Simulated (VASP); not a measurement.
# BaY2F8 (C2/m) in VASP: single point with PBE

Aim: the single point of BaY2F8 with PBE.

All numbers are computed with VASP 6.6.1; they aren't measurements. Logs are shortened: lines on timing, memory, paths and dates and some standing lists are left out, and cuts for length are marked.

### Step 1. The crystal as given

It takes space group C2/m (No. 12, monoclinic). The conventional cell has a = 7.051 Å, b = 10.599 Å, c = 4.318 Å, α = 90.00°, β = 99.53°, γ = 90.00°. Around Ba (site symmetry 2/m) lie 12 F at 2.75 to 2.97 Å. Y (site symmetry 2) has 8 F at 2.26 to 2.34 Å as nearest neighbours. Around F (site symmetry 1) lie 2 Y at 2.30 to 2.34 Å and 2 F at 2.57 to 2.61 Å. F (site symmetry m) has 2 Y at 2.28 Å and 1 F at 2.60 Å as nearest neighbours. F (site symmetry 2) has 2 Y at 2.26 Å as nearest neighbours.

The cell comes from a database or a generator and needn't be the stable form of this composition.

### Step 2. Single point, PBE

File INCAR:

```
PREC = Accurate ; ENCUT = 520
EDIFF = 1E-7 ; ISMEAR = 0
SIGMA = 0.02 ; LREAL = False
LASPH = True ; NELM = 100
ALGO = Fast ; ISIF = 2
LWAVE = False ; LCHARG = False
GGA = PE ; NBANDS = 55
```

File KPOINTS:

```
Automatic mesh
0
Gamma
  4 4 6
```

File POSCAR:

```
BaY2F8
1.0
    3.5254988660     -5.2994354969      0.0063301761
    3.5254988660      5.2994354969      0.0063301761
   -0.7223139294      0.0000000000      4.2571283001
Ba Y F
1 2 8
Direct
    0.0000000000      0.0000000000      0.5000000000
    0.3237993966      0.6762006034      0.0000000000
    0.6762006034      0.3237993966      0.0000000000
    0.6722045582      0.9533996165      0.9372272639
    0.9533996165      0.6722045582      0.9372272639
    0.6088217649      0.6088217649      0.2744482242
    0.7405611301      0.2594388699      0.5000000000
    0.2594388699      0.7405611301      0.5000000000
    0.3911782351      0.3911782351      0.7255517758
    0.0466003835      0.3277954418      0.0627727361
    0.3277954418      0.0466003835      0.0627727361
```

Potentials or basis: VASP PAW PBE potentials, release 64 (Ba_sv, Y_sv, F).

Command:

```
$ cat potpaw_PBE.64/Ba_sv/POTCAR potpaw_PBE.64/Y_sv/POTCAR potpaw_PBE.64/F/POTCAR > POTCAR
$ mpirun -np 1 vasp_std > vasp.out
```

OUTCAR:

```text
PREC = Accurate
   ENCUT = 520
   EDIFF = 1E-7
   ISMEAR = 0
   LREAL = False
   LASPH = True
   NELM = 100
   ISIF = 2
   GGA = PE

 ion  position               nearest neighbor table
   1  0.000  0.000  0.500-   7 2.75   8 2.75   6 2.77   9 2.77   4 2.89   5 2.89  10 2.89  11 2.89
                            10 2.97  11 2.97   4 2.97   5 2.97   2 4.05   3 4.05   2 4.05   3 4.05
   2  0.324  0.676  0.000-   8 2.26   8 2.26   9 2.28   6 2.28  10 2.30   4 2.30  11 2.34   5 2.34
                             3 3.74   3 3.86   3 3.86   1 4.05   1 4.05   1 4.25   1 4.25
   3  0.676  0.324  0.000-   7 2.26   7 2.26   9 2.28   6 2.28  11 2.30   5 2.30   4 2.34  10 2.34
                             2 3.74   2 3.86   2 3.86   1 4.05   1 4.05   1 4.25   1 4.25
   4  0.672  0.953  0.937-   2 2.30   3 2.34   1 2.89   1 2.97
   5  0.953  0.672  0.937-   3 2.30   2 2.34   1 2.89   1 2.97
   6  0.609  0.609  0.274-   2 2.28   3 2.28   1 2.77
   7  0.741  0.259  0.500-   3 2.26   3 2.26   1 2.75
   8  0.259  0.741  0.500-   2 2.26   2 2.26   1 2.75
   9  0.391  0.391  0.726-   2 2.28   3 2.28   1 2.77
  10  0.047  0.328  0.063-   2 2.30   3 2.34   1 2.89   1 2.97
  11  0.328  0.047  0.063-   3 2.30   2 2.34   1 2.89   1 2.97

  LATTYP: Found a base centered monoclinic cell.
 ALAT       =     7.0510090981
 B/A-ratio  =     1.5031708010
 C/A-ratio  =     0.6123905875
 COS(beta)  =    -0.1655103360

  Lattice vectors:

 A1 = (   3.5254988660,  -5.2994354969,   0.0063301761)
 A2 = (   3.5254988660,   5.2994354969,   0.0063301761)
 A3 = (  -0.7223139294,   0.0000000000,   4.2571283001)

Analysis of symmetry for initial positions (statically):
=====================================================================
 Subroutine PRICEL returns:
 Original cell was already a primitive cell.

 Routine SETGRP: Setting up the symmetry group for a
 base centered monoclinic supercell.

 Subroutine GETGRP returns: Found  4 space group operations
 (whereof  4 operations were pure point group operations)
 out of a pool of  4 trial point group operations.

The static configuration has the point symmetry C_2h.

Analysis of symmetry for dynamics (positions and initial velocities):
=====================================================================
 Subroutine PRICEL returns:
 Original cell was already a primitive cell.

 Routine SETGRP: Setting up the symmetry group for a
 base centered monoclinic supercell.

 Subroutine GETGRP returns: Found  4 space group operations
 (whereof  4 operations were pure point group operations)
 out of a pool of  4 trial point group operations.

The dynamic configuration has the point symmetry C_2h.

 Subroutine INISYM returns: Found  4 space group operations
 (whereof  4 operations are pure point group operations),
 and found     1 'primitive' translations

----------------------------------------------------------------------------------------

                                     Primitive cell

  volume of cell :     159.1216

  direct lattice vectors                    reciprocal lattice vectors
     3.525498866 -5.299435497  0.006330176     0.141780707 -0.094349672  0.024056165
     3.525498866  5.299435497  0.006330176     0.141780707  0.094349672  0.024056165
    -0.722313929  0.000000000  4.257128300    -0.000421644  0.000000000  0.234828591

  length of vectors
     6.364997951  6.364997951  4.317971604     0.171995141  0.171995141  0.234828970

  position of ions in fractional coordinates (direct lattice)
     0.000000000  0.000000000  0.500000000
     0.323799397  0.676200603  1.000000000
     0.676200603  0.323799397  1.000000000
     0.672204558  0.953399617  0.937227264
     0.953399617  0.672204558  0.937227264
     0.608821765  0.608821765  0.274448224
     0.740561130  0.259438870  0.500000000
     0.259438870  0.740561130  0.500000000
     0.391178235  0.391178235  0.725551776
     0.046600383  0.327795442  0.062772736
     0.327795442  0.046600383  0.062772736

  ion indices of the primitive-cell ions
   primitive index   ion index
                 1           1
                 2           2
                 3           3
                 4           4
                 5           5
                 6           6
                 7           7
                 8           8
                 9           9
                10          10
                11          11

----------------------------------------------------------------------------------------

 KPOINTS: Automatic mesh

Automatic generation of k-mesh.
 Grid dimensions read from file:
 generate k-points for:    4    4    6

 Generating k-lattice:

  Cartesian coordinates                     Fractional coordinates (reciprocal lattice)
     0.035445177 -0.023587418  0.006014041     0.250000000  0.000000000  0.000000000
     0.035445177  0.023587418  0.006014041     0.000000000  0.250000000  0.000000000
    -0.000070274  0.000000000  0.039138099     0.000000000  0.000000000  0.166666667

  Length of vectors
     0.042998785  0.042998785  0.039138162

  Shift w.r.t. Gamma in fractional coordinates (k-lattice)
     0.000000000  0.000000000  0.000000000

 Subroutine IBZKPT returns following result:
 ===========================================

 Found     34 irreducible k-points:

 Following reciprocal coordinates:
            Coordinates               Weight
  0.000000  0.000000  0.000000      1.000000
  0.250000 -0.000000  0.000000      4.000000
  0.500000 -0.000000  0.000000      2.000000
  0.250000  0.250000  0.000000      2.000000
  0.500000  0.250000  0.000000      4.000000
 -0.250000  0.250000  0.000000      2.000000
[... 16 lines left out ...]
  0.500000  0.250000  0.333333      4.000000
 -0.250000  0.250000  0.333333      4.000000
 [... further k-points ...]
   k-points           NKPTS =     34   k-points in BZ     NKDIM =     34   number of bands    NBANDS=     55
   number of dos      NEDOS =    301   number of ions     NIONS =     11
   total plane-waves  NPLWV =  73728
   dimension x,y,z NGX =    48 NGY =   48 NGZ =   32
   dimension x,y,z NGXF=    96 NGYF=   96 NGZF=   64
   ions per type =               1   2   8
   NGX,Y,Z   is equivalent  to a cutoff of  12.54, 12.54, 12.32 a.u.
   NGXF,Y,Z  is equivalent  to a cutoff of  25.07, 25.07, 24.64 a.u.
 SYSTEM =  unknown system
   PREC   = accura    normal or accurate (medium, high low for compatibility)
   ISTART =      0    job   : 0-new  1-cont  2-samecut
   ICHARG =      2    charge: 1-file 2-atom 10-const
   ISPIN  =      1    spin polarized calculation?
   LNONCOLLINEAR =      F non collinear calculations
   LSORBIT =      F    spin-orbit coupling
   LASPH  =      T    aspherical Exc in radial PAW
   ENCUT  =  520.0 eV  38.22 Ry    6.18 a.u.  11.83 11.83  8.03*2*pi/ulx,y,z
   NELM   =    100;   NELMIN=  2; NELMDL= -5     # of ELM steps
   EDIFF  = 0.1E-06   stopping-criterion for ELM
   LREAL  =      F    real-space projection
   EDIFFG = 0.1E-05   stopping-criterion for IOM
   NSW    =      0    number of steps for IOM
   IBRION =     -1    ionic relax: 0-MD 1-quasi-New 2-CG
   NFREE  =      0    steps in history (QN), initial steepest desc. (CG)
   ISIF   =      2    stress and relaxation
   ISYM   =      2    0-nonsym 1-usesym 2-fastsym
   POTIM  = 0.5000    time-step for ionic-motion
   TEBEG  =    0.0;   TEEND  =   0.0 temperature during run
   PSTRESS=    0.0 pullay stress
   NELECT =      88.0000    total number of electrons
   NUPDOWN=      -1.0000    fix difference up-down
   EMIN   =  10.00;   EMAX   =-10.00  energy-range for DOS
   EFERMI =   0.00;   METHOD = LEGACY
   ISMEAR =     0;   SIGMA  =   0.02  broadening in eV -4-tet -1-fermi 0-gaus
   EFERMI_NEDOS =   21; number of points for ismear=-14 and -15
   IALGO  =     68    algorithm
   IMIX   =      4    mixing-type and parameters
     AMIX     =   0.40;   BMIX     =  1.00
     AMIX_MAG =   1.60;   BMIX_MAG =  1.00
  volume/ion in A,a.u.               =      14.47        97.62
  Fermi-wavevector in a.u.,A,eV,Ry     =   1.343773  2.539363 24.568400  1.805726
  Thomas-Fermi vector in A             =   2.471820
   LORBIT       =      0    0 simple, 1 ext, 2 COOP (PROOUT), +10 PAW based schemes
   GGA     = PE    functional components
   LHFCALC =     F    Hartree Fock is set to
   AEXX    =    0.0000 exact exchange contribution
   IVDW    =     0    specifies the selected vdW correction
   LEPSILON=     F    determine dielectric tensor
   LRPA    =     F    only Hartree local field effects (RPA)
 non-spin polarized calculation
 RMM-DIIS sequential band-by-band and
 Gauss-broadening in eV      SIGMA  =   0.02
  energy-cutoff  :      520.00
  volume of cell :      159.12
 maximum number of plane-waves:      4310
   NGX = 23   NGY = 23   NGZ = 17

 number of electron      87.9999998 magnetization

 Free energy of the ion-electron system (eV)
  ---------------------------------------------------
  ext. energy  EPLUGINS =         0.00000000
  ---------------------------------------------------
  free energy    TOTEN  =       -74.21766356 eV

  energy without entropy =      -74.21766356  energy(sigma->0) =      -74.21766356

 E-fermi :  -0.8046     XC(G=0):  -9.7772

 val. band max:       -1.0394480965   @ k =   0.5000   0.5000   0.5000
 cond. band min:       6.1181087740   @ k =   0.0000   0.0000   0.0000
 fundamental gap:      7.1575568706
 Fermi energy:        -0.8046160211

 k-point     1 :       0.0000    0.0000    0.0000
  band No.  band energies     occupation
      1     -39.8306      2.00000
      2     -39.8020      2.00000
      3     -24.5169      2.00000
      4     -21.8561      2.00000
      5     -21.8134      2.00000
      6     -21.5223      2.00000
[... 47 lines left out ...]
     54       8.8743      0.00000
     55       9.0322      0.00000

 k-point     2 :       0.2500   -0.0000    0.0000
  band No.  band energies     occupation
      1     -39.8273      2.00000
      2     -39.8053      2.00000
      3     -24.5182      2.00000
      4     -21.9551      2.00000
      5     -21.8306      2.00000
      6     -21.4327      2.00000
[... 47 lines left out ...]
     54       9.0049      0.00000
     55       9.0312      0.00000

 k-point     3 :       0.5000   -0.0000    0.0000
  band No.  band energies     occupation
      1     -39.8223      2.00000
      2     -39.8103      2.00000
      3     -24.5196      2.00000
      4     -22.0254      2.00000
      5     -21.8072      2.00000
      6     -21.5211      2.00000
[... 1152 lines left out ...]
 k-point    23 :       0.5000    0.2500    0.3333
  band No.  band energies     occupation
      1     -39.8163      2.00000
      2     -39.8073      2.00000
      3     -24.4790      2.00000
      4     -22.0039      2.00000
      5     -21.9170      2.00000
      6     -21.8666      2.00000
[... 47 lines left out ...]
     54       8.8371      0.00000
     55       9.0137      0.00000

 k-point    24 :      -0.2500    0.2500    0.3333
  band No.  band energies     occupation
      1     -39.8220      2.00000
      2     -39.8017      2.00000
      3     -24.4789      2.00000
      4     -21.9784      2.00000
      5     -21.9148      2.00000
      6     -21.8064      2.00000
[... 47 lines left out ...]
     54       8.6117      0.00000
     55       9.0024      0.00000

 [... further k-points ...]

------------------------ aborting loop because EDIFF is reached ----------------------------------------

  FORCE on cell =-STRESS in cart. coord.  units (eV):
  Direction    XX          YY          ZZ          XY          YZ          ZX
  --------------------------------------------------------------------------------------
  -------------------------------------------------------------------------------------
  Total        0.1813351      0.2484415      0.0884888      0.0000000      0.0000000      0.0339782
  in kB        1.8258425      2.5015286      0.8909837      0.0000000      0.0000000      0.3421222
  external PRESSURE =       1.7394516 kB  Pullay stress =       0.0000000 kB

 VOLUME and BASIS-vectors are now :
 -----------------------------------------------------------------------------
  energy-cutoff  :      520.00
  volume of cell :      159.12
      direct lattice vectors                 reciprocal lattice vectors
     3.525498866 -5.299435497  0.006330176     0.141780707 -0.094349672  0.024056165
     3.525498866  5.299435497  0.006330176     0.141780707  0.094349672  0.024056165
    -0.722313929  0.000000000  4.257128300    -0.000421644  0.000000000  0.234828591

 POSITION                                       TOTAL-FORCE (eV/Angst)
 -----------------------------------------------------------------------------------
     -0.36116      0.00000      2.12856         0.000000      0.000000      0.000000
      3.52550      1.86753      0.00633         0.000000     -0.024548      0.000000
      3.52550     -1.86753      0.00633         0.000000      0.024548      0.000000
      5.05409      1.49018      4.00019        -0.012743      0.011972      0.001159
      5.05409     -1.49018      4.00019        -0.012743     -0.011972      0.001159
      4.09456      0.00000      1.17607        -0.031155      0.000000     -0.018361
      3.16434     -2.54968      2.13489         0.000000      0.036908      0.000000
      3.16434      2.54968      2.13489         0.000000     -0.036908      0.000000
      2.23412      0.00000      3.09372         0.031155      0.000000      0.018361
      1.27459      1.49018      0.26960         0.012743      0.011972     -0.001159
      1.27459     -1.49018      0.26960         0.012743     -0.011972     -0.001159
 -----------------------------------------------------------------------------------
    total drift:                                0.000000     -0.000000      0.000000

  FREE ENERGIE OF THE ION-ELECTRON SYSTEM (eV)
  ---------------------------------------------------
  free  energy   TOTEN  =       -74.2176635620 eV

  energy  without entropy=      -74.2176635620  energy(sigma->0) =      -74.21766356
```

It took 10 min on 1 thread of Intel Xeon Platinum 8488C (Sapphire Rapids), shared host; peak memory 0.43 GiB.

Results:

- Free energy: -74.2177 eV
- Pressure: 0.2 GPa
- Largest force: 0.037 eV/Å
- Band gap on the k mesh: 7.16 eV, indirect (least direct gap 7.28 eV)

Forces in eV/Å, atoms in the order of the input:
```
Ba   0.000  0.000  0.000
Y    0.000 -0.025  0.000
Y    0.000  0.025  0.000
F   -0.013  0.012  0.001
F   -0.013 -0.012  0.001
F   -0.031  0.000 -0.018
F    0.000  0.037  0.000
F    0.000 -0.037  0.000
F    0.031  0.000  0.018
F    0.013  0.012 -0.001
F    0.013 -0.012 -0.001
```

Levels at points of the mesh, in eV from the valence-band top:
| k point | band 42 | band 43 | band 44 | band 45 | band 46 | band 47 |
| --- | --- | --- | --- | --- | --- | --- |
| (0.00, 0.00, 0.00) | -0.40 | -0.30 | -0.12 | 7.16 | 7.74 | 7.86 |
| (0.50, 0.00, 0.00) | -0.52 | -0.45 | -0.12 | 7.35 | 7.57 | 8.23 |
| (0.50, 0.50, 0.00) | -0.55 | -0.31 | -0.07 | 7.46 | 7.54 | 8.27 |
| (0.00, 0.00, 0.50) | -0.53 | -0.40 | -0.11 | 7.87 | 7.90 | 7.91 |
| (0.50, 0.00, 0.50) | -0.47 | -0.43 | -0.10 | 7.89 | 7.98 | 8.17 |
| (0.50, 0.50, 0.50) | -0.47 | -0.32 | 0.00 | 7.85 | 7.97 | 8.34 |

Caveat: spin-orbit coupling is left out, which moves the levels of the heavy elements. A k mesh can miss the band edges.
